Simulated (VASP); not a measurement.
# ScIn (P4/mmm) in VASP: notebook

The runs below take ScIn through single point, with r2SCAN.

Everything below comes from runs of VASP 6.6.1. Logs are shortened: lines on timing, memory, paths and dates and some standing lists are left out, and cuts for length are marked.

### Step 1. The cell of the first run

It takes space group P4/mmm (No. 123, tetragonal). The conventional cell has a = 3.247 Å, b = 3.247 Å, c = 4.452 Å, α = 90.00°, β = 90.00°, γ = 90.00°. Within 4.2 Å of Sc (site symmetry 4/mmm) lie 8 In at 3.20 Å and 4 Sc at 3.25 Å. In (site symmetry 4/mmm) has 8 Sc at 3.20 Å and 4 In at 3.25 Å within 4.2 Å.

### Step 2. Single point, r2SCAN, collinear spin (23.47 Å³/atom)

File POSCAR:

```
ScIn
1.0
    3.2473290149      0.0000000000      0.0000000000
    0.0000000000      3.2473290149      0.0000000000
    0.0000000000      0.0000000000      4.4515470434
Sc In
1 1
Direct
    0.0000000000      0.0000000000      0.0000000000
    0.5000000000      0.5000000000      0.5000000000
```

File INCAR.step1:

```
  ALGO = Normal
  EDIFF = 1E-4
  ENCUT = 520
  GGA = PE
  ISMEAR = -1
  ISPIN = 2
  LASPH = True
  LCHARG = False
  LMAXMIX = 4
  LREAL = False
  LWAVE = True
  MAGMOM = 1 0
  NBANDS = 23
  NELM = 150
  PREC = Accurate
  SIGMA = 0.05
```

File INCAR.step2:

```
  ALGO = Normal
  EDIFF = 1E-6
  ENCUT = 520
  ISIF = 2
  ISMEAR = -1
  ISPIN = 2
  ISTART = 1
  LASPH = True
  LCHARG = True
  LELF = True
  LMAXMIX = 4
  LMIXTAU = True
  LORBIT = 11
  LREAL = False
  LVHAR = True
  LWAVE = False
  MAGMOM = 1 0
  METAGGA = R2SCAN
  NBANDS = 23
  NELM = 150
  PREC = Accurate
  SIGMA = 0.05
```

File KPOINTS:

```
k-points
0
Gamma
  10 10 8
```

Potentials or basis: VASP PAW PBE potentials, release 64 (Sc_sv, In_d).

Launch:

```console
$ cat potpaw_PBE.64/Sc_sv/POTCAR potpaw_PBE.64/In_d/POTCAR > POTCAR
$ cp INCAR.step1 INCAR
$ mpirun -np 1 vasp_std > vasp.out
$ cp INCAR.step2 INCAR
$ mpirun -np 1 vasp_std > vasp.out
```

OUTCAR:

```text
EDIFF = 1E-6
   ENCUT = 520
   ISIF = 2
   ISMEAR = -1
   ISPIN = 2
   ISTART = 1
   LASPH = True
   LORBIT = 11
   LREAL = False
   METAGGA = R2SCAN
   NELM = 150
   PREC = Accurate

 ion  position               nearest neighbor table
   1  0.000  0.000  0.000-   2 3.20   2 3.20   2 3.20   2 3.20   2 3.20   2 3.20   2 3.20   2 3.20

   2  0.500  0.500  0.500-   1 3.20   1 3.20   1 3.20   1 3.20   1 3.20   1 3.20   1 3.20   1 3.20

  LATTYP: Found a simple tetragonal cell.
 ALAT       =     3.2473290149
 C/A-ratio  =     1.3708333904

  Lattice vectors:

 A1 = (   3.2473290149,   0.0000000000,   0.0000000000)
 A2 = (   0.0000000000,   3.2473290149,   0.0000000000)
 A3 = (   0.0000000000,   0.0000000000,   4.4515470434)

Analysis of symmetry for initial positions (statically):
=====================================================================
 Subroutine PRICEL returns:
 Original cell was already a primitive cell.

 Routine SETGRP: Setting up the symmetry group for a
 simple tetragonal supercell.

 Subroutine GETGRP returns: Found 16 space group operations
 (whereof 16 operations were pure point group operations)
 out of a pool of 16 trial point group operations.

The static configuration has the point symmetry D_4h.

Analysis of symmetry for dynamics (positions and initial velocities):
=====================================================================
 Subroutine PRICEL returns:
 Original cell was already a primitive cell.

 Routine SETGRP: Setting up the symmetry group for a
 simple tetragonal supercell.

 Subroutine GETGRP returns: Found 16 space group operations
 (whereof 16 operations were pure point group operations)
 out of a pool of 16 trial point group operations.

The dynamic configuration has the point symmetry D_4h.

Analysis of structural, dynamic, and magnetic symmetry:
=====================================================================
 Subroutine PRICEL returns:
 Original cell was already a primitive cell.

 Routine SETGRP: Setting up the symmetry group for a
 simple tetragonal supercell.

 Subroutine GETGRP returns: Found 16 space group operations
 (whereof 16 operations were pure point group operations)
 out of a pool of 16 trial point group operations.

The overall configuration has the point symmetry D_4h.

 Subroutine INISYM returns: Found 16 space group operations
 (whereof 16 operations are pure point group operations),
 and found     1 'primitive' translations

----------------------------------------------------------------------------------------

                                     Primitive cell

  volume of cell :      46.9422

  direct lattice vectors                    reciprocal lattice vectors
     3.247329015  0.000000000  0.000000000     0.307945390  0.000000000  0.000000000
     0.000000000  3.247329015  0.000000000     0.000000000  0.307945390  0.000000000
     0.000000000  0.000000000  4.451547043     0.000000000  0.000000000  0.224641005

  length of vectors
     3.247329015  3.247329015  4.451547043     0.307945390  0.307945390  0.224641005

  position of ions in fractional coordinates (direct lattice)
     0.000000000  0.000000000  0.000000000
     0.500000000  0.500000000  0.500000000

  ion indices of the primitive-cell ions
   primitive index   ion index
                 1           1
                 2           2

----------------------------------------------------------------------------------------

 KPOINTS: k-points

Automatic generation of k-mesh.
 Grid dimensions read from file:
 generate k-points for:   10   10    8

 Generating k-lattice:

  Cartesian coordinates                     Fractional coordinates (reciprocal lattice)
     0.030794539  0.000000000  0.000000000     0.100000000  0.000000000  0.000000000
     0.000000000  0.030794539  0.000000000     0.000000000  0.100000000  0.000000000
     0.000000000  0.000000000  0.028080126     0.000000000  0.000000000  0.125000000

  Length of vectors
     0.030794539  0.030794539  0.028080126

  Shift w.r.t. Gamma in fractional coordinates (k-lattice)
     0.000000000  0.000000000  0.000000000

 Subroutine IBZKPT returns following result:
 ===========================================

 Found    105 irreducible k-points:

 Following reciprocal coordinates:
            Coordinates               Weight
  0.000000  0.000000  0.000000      1.000000
  0.100000  0.000000  0.000000      4.000000
  0.200000  0.000000  0.000000      4.000000
  0.300000  0.000000  0.000000      4.000000
  0.400000  0.000000  0.000000      4.000000
  0.500000  0.000000  0.000000      2.000000
[... 16 lines left out ...]
  0.100000  0.000000  0.125000      8.000000
  0.200000  0.000000  0.125000      8.000000
 [... further k-points ...]
   k-points           NKPTS =    105   k-points in BZ     NKDIM =    105   number of bands    NBANDS=     23
   number of dos      NEDOS =    301   number of ions     NIONS =      2
   total plane-waves  NPLWV =  20736
   dimension x,y,z NGX =    24 NGY =   24 NGZ =   36
   dimension x,y,z NGXF=    48 NGYF=   48 NGZF=   72
   ions per type =               1   1
   NGX,Y,Z   is equivalent  to a cutoff of  12.29, 12.29, 13.44 a.u.
   NGXF,Y,Z  is equivalent  to a cutoff of  24.57, 24.57, 26.89 a.u.
 SYSTEM =  unknown system
   PREC   = accura    normal or accurate (medium, high low for compatibility)
   ISTART =      1    job   : 0-new  1-cont  2-samecut
   ICHARG =      0    charge: 1-file 2-atom 10-const
   ISPIN  =      2    spin polarized calculation?
   LNONCOLLINEAR =      F non collinear calculations
   LSORBIT =      F    spin-orbit coupling
   LASPH  =      T    aspherical Exc in radial PAW
   ENCUT  =  520.0 eV  38.22 Ry    6.18 a.u.   6.04  6.04  8.28*2*pi/ulx,y,z
   NELM   =    150;   NELMIN=  2; NELMDL=  0     # of ELM steps
   EDIFF  = 0.1E-05   stopping-criterion for ELM
   LREAL  =      F    real-space projection
   EDIFFG = 0.1E-04   stopping-criterion for IOM
   NSW    =      0    number of steps for IOM
   IBRION =     -1    ionic relax: 0-MD 1-quasi-New 2-CG
   NFREE  =      0    steps in history (QN), initial steepest desc. (CG)
   ISIF   =      2    stress and relaxation
   ISYM   =      2    0-nonsym 1-usesym 2-fastsym
   POTIM  = 0.5000    time-step for ionic-motion
   TEBEG  =    0.0;   TEEND  =   0.0 temperature during run
   PSTRESS=    0.0 pullay stress
   NELECT =      24.0000    total number of electrons
   NUPDOWN=      -1.0000    fix difference up-down
   EMIN   =  10.00;   EMAX   =-10.00  energy-range for DOS
   EFERMI =   0.00;   METHOD = LEGACY
   ISMEAR =    -1;   SIGMA  =   0.05  broadening in eV -4-tet -1-fermi 0-gaus
   EFERMI_NEDOS =   21; number of points for ismear=-14 and -15
   IALGO  =     38    algorithm
   IMIX   =      4    mixing-type and parameters
     AMIX     =   0.40;   BMIX     =  1.00
     AMIX_MAG =   1.60;   BMIX_MAG =  1.00
  volume/ion in A,a.u.               =      23.47       158.39
  Fermi-wavevector in a.u.,A,eV,Ry     =   1.309053  2.473752 23.315230  1.713621
  Thomas-Fermi vector in A             =   2.439678
   LORBIT       =     11    0 simple, 1 ext, 2 COOP (PROOUT), +10 PAW based schemes
   METAGGA = R2SCAN    functional components
   LHFCALC =     F    Hartree Fock is set to
   AEXX    =    0.0000 exact exchange contribution
   IVDW    =     0    specifies the selected vdW correction
   LEPSILON=     F    determine dielectric tensor
   LRPA    =     F    only Hartree local field effects (RPA)
 spin polarized calculation
  energy-cutoff  :      520.00
  volume of cell :       46.94
 maximum number of plane-waves:      1280
   NGX = 13   NGY = 13   NGZ = 17

 number of electron      23.9999993 magnetization       0.4845641

 Free energy of the ion-electron system (eV)
  ---------------------------------------------------
  ext. energy  EPLUGINS =         0.00000000
  ---------------------------------------------------
  free energy    TOTEN  =       -35.05859546 eV

  energy without entropy =      -35.04944250  energy(sigma->0) =      -35.05401898

 E-fermi :   6.3975     XC(G=0): -11.2376

 val. band max:        6.3896925605   @ k =   0.4000   0.3000   0.0000
 cond. band min:       6.4005066776   @ k =   0.3000   0.3000   0.0000
 fundamental gap:      0.0108141171
 Fermi energy:         6.3975332979

 spin component 1

 k-point     1 :       0.0000    0.0000    0.0000
  band No.  band energies     occupation
      1     -45.6830      1.00000
      2     -23.3479      1.00000
      3     -23.2326      1.00000
      4     -23.2326      1.00000
      5      -8.6634      1.00000
      6      -8.4375      1.00000
[... 15 lines left out ...]
     22      19.0782      0.00000
     23      22.0951      0.00000

 k-point     2 :       0.1000    0.0000    0.0000
  band No.  band energies     occupation
      1     -45.6807      1.00000
      2     -23.3453      1.00000
      3     -23.2572      1.00000
      4     -23.2306      1.00000
      5      -8.6379      1.00000
      6      -8.4219      1.00000
[... 564 lines left out ...]
 k-point    24 :       0.2000    0.0000    0.1250
  band No.  band energies     occupation
      1     -45.6746      1.00000
      2     -23.3402      1.00000
      3     -23.3211      1.00000
      4     -23.2256      1.00000
      5      -8.5827      1.00000
      6      -8.3643      1.00000
[... 15 lines left out ...]
     22      19.6975      0.00000
     23      21.2277      0.00000

 [... further k-points ...]

 spin component 2

 k-point     1 :       0.0000    0.0000    0.0000
  band No.  band energies     occupation
      1     -45.3319      1.00000
      2     -23.1508      1.00000
      3     -22.8093      1.00000
      4     -22.8093      1.00000
      5      -8.6628      1.00000
      6      -8.4428      1.00000
[... 15 lines left out ...]
     22      19.4896      0.00000
     23      22.1779      0.00000

 k-point     2 :       0.1000    0.0000    0.0000
  band No.  band energies     occupation
      1     -45.3300      1.00000
      2     -23.1484      1.00000
      3     -22.8302      1.00000
      4     -22.8074      1.00000
      5      -8.6373      1.00000
      6      -8.4273      1.00000
[... 564 lines left out ...]
 k-point    24 :       0.2000    0.0000    0.1250
  band No.  band energies     occupation
      1     -45.3249      1.00000
      2     -23.1437      1.00000
      3     -22.8843      1.00000
      4     -22.8024      1.00000
      5      -8.5826      1.00000
      6      -8.3694      1.00000
[... 15 lines left out ...]
     22      20.0348      0.00000
     23      21.6031      0.00000

 [... further k-points ...]
[... 5 lines left out ...]
  --------------------------------------------------------------------------------------
  -------------------------------------------------------------------------------------
  Total       -0.9309230     -0.9309230     -0.9809721      0.0000000      0.0000000      0.0000000
  in kB      -31.7731883    -31.7731883    -33.4814072      0.0000000      0.0000000      0.0000000
  external PRESSURE =     -32.3425946 kB  Pullay stress =       0.0000000 kB

 VOLUME and BASIS-vectors are now :
 -----------------------------------------------------------------------------
  energy-cutoff  :      520.00
  volume of cell :       46.94
      direct lattice vectors                 reciprocal lattice vectors
     3.247329015  0.000000000  0.000000000     0.307945390  0.000000000  0.000000000
     0.000000000  3.247329015  0.000000000     0.000000000  0.307945390  0.000000000
     0.000000000  0.000000000  4.451547043     0.000000000  0.000000000  0.224641005

 POSITION                                       TOTAL-FORCE (eV/Angst)
 -----------------------------------------------------------------------------------
      0.00000      0.00000      0.00000         0.000000      0.000000      0.000000
      1.62366      1.62366      2.22577         0.000000      0.000000      0.000000
 -----------------------------------------------------------------------------------
    total drift:                                0.000000      0.000000     -0.000000

  FREE ENERGIE OF THE ION-ELECTRON SYSTEM (eV)
  ---------------------------------------------------
  free  energy   TOTEN  =       -35.0585954550 eV

  energy  without entropy=      -35.0494425005  energy(sigma->0) =      -35.05401898

 total charge

# of ion       s       p       d       tot
------------------------------------------
    1        2.179   6.100   1.028   9.307
    2        0.874   0.830   9.824  11.527
--------------------------------------------------
tot          3.052   6.930  10.852  20.834

 magnetization (x)

# of ion       s       p       d       tot
------------------------------------------
    1        0.022   0.017   0.322   0.360
    2       -0.010  -0.024   0.008  -0.026
--------------------------------------------------
tot          0.012  -0.007   0.329   0.334
```

It took 13 min on 1 thread of Intel Xeon 8259CL, shared host; peak memory 0.31 GiB.

Results:

| Item | Value |
| --- | --- |
| Free energy | -35.0586 eV |
| Pressure | -3.2 GPa |
| Net moment | 0.48 μB per cell |
| Site moments | Sc +0.36; In -0.03 μB |
| Valence electrons inside the program's atomic spheres | Sc 9.31; In 11.53 |

Levels at points of the mesh, in eV from the Fermi level:
Spin up:
```csv
k point,band 9,band 10,band 11,band 12,band 13,band 14,band 15,band 16
"(0.00, 0.00, 0.00)",-14.60,-8.93,-1.03,-0.62,-0.40,2.53,2.53,3.40
"(0.50, 0.00, 0.00)",-14.56,-5.39,-4.25,-1.04,-0.07,1.98,2.65,3.84
"(0.50, 0.50, 0.00)",-14.43,-3.21,-1.17,-1.17,0.80,0.89,0.89,3.21
"(0.00, 0.00, 0.50)",-14.60,-7.66,-5.12,-0.61,1.33,1.88,1.88,3.39
"(0.50, 0.00, 0.50)",-14.54,-5.18,-2.78,-1.77,-1.02,2.15,2.24,2.57
"(0.50, 0.50, 0.50)",-14.43,-2.01,-2.01,-1.85,-0.79,2.41,3.44,3.44
```
Spin down:
| k point | band 9 | band 10 | band 11 | band 12 | band 13 | band 14 | band 15 | band 16 |
| --- | --- | --- | --- | --- | --- | --- | --- | --- |
| (0.00, 0.00, 0.00) | -14.61 | -8.88 | -0.43 | -0.30 | 0.85 | 2.71 | 2.71 | 3.46 |
| (0.50, 0.00, 0.00) | -14.57 | -5.40 | -4.04 | -0.94 | 0.99 | 2.07 | 2.84 | 4.50 |
| (0.50, 0.50, 0.00) | -14.42 | -3.32 | -0.99 | -0.99 | 0.97 | 1.15 | 1.15 | 3.29 |
| (0.00, 0.00, 0.50) | -14.61 | -7.72 | -4.68 | 0.88 | 1.72 | 2.00 | 2.00 | 3.45 |
| (0.50, 0.00, 0.50) | -14.54 | -5.23 | -2.79 | -1.58 | 0.22 | 2.34 | 2.44 | 2.76 |
| (0.50, 0.50, 0.50) | -14.42 | -1.92 | -1.92 | -1.91 | -0.93 | 2.71 | 3.96 | 4.39 |

Caveat: the cell stands under tension; a moment this small can come from the mesh or the smearing; the PAW data sets were made with another functional, which shifts forces and pressure a little; spin-orbit coupling is left out, which moves the levels of the heavy elements.

### Step 3. Single point, r2SCAN, collinear spin (24.59 Å³/atom)

This run uses another cell than the first one, of 24.59 Å³/atom.

File POSCAR:

```
ScIn
1.0
    3.2980767276      0.0000000000      0.0000000000
    0.0000000000      3.2980767276      0.0000000000
    0.0000000000      0.0000000000      4.5211137024
Sc In
1 1
Direct
    0.0000000000      0.0000000000      0.0000000000
    0.5000000000      0.5000000000      0.5000000000
```

File INCAR.step1:

```
SYSTEM = ScIn
PREC = Accurate
ENCUT = 520
ISMEAR = -1
SIGMA = 0.05
LREAL = .False.
LASPH = .True.
NELM = 150
ISPIN = 2
MAGMOM = 1 0
LMAXMIX = 4
NBANDS = 23
GGA = PE
ALGO = Normal
EDIFF = 1E-4
LWAVE = .True.
LCHARG = .False.
```

File INCAR.step2:

```
SYSTEM = ScIn
PREC = Accurate
ENCUT = 520
EDIFF = 1E-7
ISMEAR = -1
SIGMA = 0.05
LREAL = .False.
LASPH = .True.
NELM = 150
ALGO = Normal
ISIF = 2
LWAVE = .False.
LCHARG = .False.
ISPIN = 2
MAGMOM = 1 0
LORBIT = 11
LMAXMIX = 4
METAGGA = R2SCAN
LMIXTAU = .True.
NBANDS = 23
ISTART = 1
```

File KPOINTS:

```
Automatic mesh
0
Gamma
  10 10 8
  0 0 0
```

Potentials or basis: VASP PAW PBE potentials, release 64 (Sc_sv, In_d).

Launch:

```console
$ cat potpaw_PBE.64/Sc_sv/POTCAR potpaw_PBE.64/In_d/POTCAR > POTCAR
$ cp INCAR.step1 INCAR
$ mpirun -np 1 vasp_std > vasp.out
$ cp INCAR.step2 INCAR
$ mpirun -np 1 vasp_std > vasp.out
```

Run time: 23 min. Hardware: 1 thread of Intel Xeon 8259CL, shared host; peak memory 0.34 GiB.

The run converged. Its results:

```yaml
Free_energy: -34.9968 eV
Pressure: -5.7 GPa
Net_moment: 0.49 μB per cell
Site_moments: Sc +0.36; In -0.03 μB
Valence_electrons_inside_the_program's_atomic_spheres: Sc 9.27; In 11.49
```

Stress tensor (GPa, compression positive):
```
-5.58  0.00  0.00
 0.00 -5.58  0.00
 0.00  0.00 -5.85
```

Levels at points of the mesh, in eV from the Fermi level:
Spin up:
| k point | band 10 | band 11 | band 12 | band 13 | band 14 | band 15 |
| --- | --- | --- | --- | --- | --- | --- |
| (0.00, 0.00, 0.00) | -8.69 | -1.01 | -0.60 | -0.40 | 2.40 | 2.40 |
| (0.50, 0.00, 0.00) | -5.33 | -4.09 | -0.96 | -0.07 | 1.92 | 2.52 |
| (0.50, 0.50, 0.00) | -3.16 | -1.14 | -1.14 | 0.78 | 0.86 | 0.86 |
| (0.00, 0.00, 0.50) | -7.48 | -4.99 | -0.59 | 1.28 | 1.80 | 1.80 |
| (0.50, 0.00, 0.50) | -5.08 | -2.66 | -1.75 | -1.05 | 2.03 | 2.16 |
| (0.50, 0.50, 0.50) | -1.89 | -1.89 | -1.72 | -0.97 | 2.29 | 3.23 |
Spin down:
```csv
k point,band 9,band 10,band 11,band 12,band 13,band 14,band 15,band 16
"(0.00, 0.00, 0.00)",-14.60,-8.64,-0.44,-0.26,0.88,2.59,2.59,3.30
"(0.50, 0.00, 0.00)",-14.56,-5.35,-3.88,-0.87,1.00,2.00,2.72,4.29
"(0.50, 0.50, 0.00)",-14.43,-3.28,-0.96,-0.96,0.94,1.12,1.12,3.02
"(0.00, 0.00, 0.50)",-14.60,-7.55,-4.55,0.91,1.68,1.93,1.93,3.29
"(0.50, 0.00, 0.50)",-14.53,-5.14,-2.68,-1.55,0.19,2.25,2.34,2.63
"(0.50, 0.50, 0.50)",-14.43,-1.80,-1.80,-1.78,-1.11,2.59,3.85,4.19
```

Caveat: the cell stands under tension; a moment this small can come from the mesh or the smearing; the PAW data sets were made with another functional, which shifts forces and pressure a little; spin-orbit coupling is left out, which moves the levels of the heavy elements.
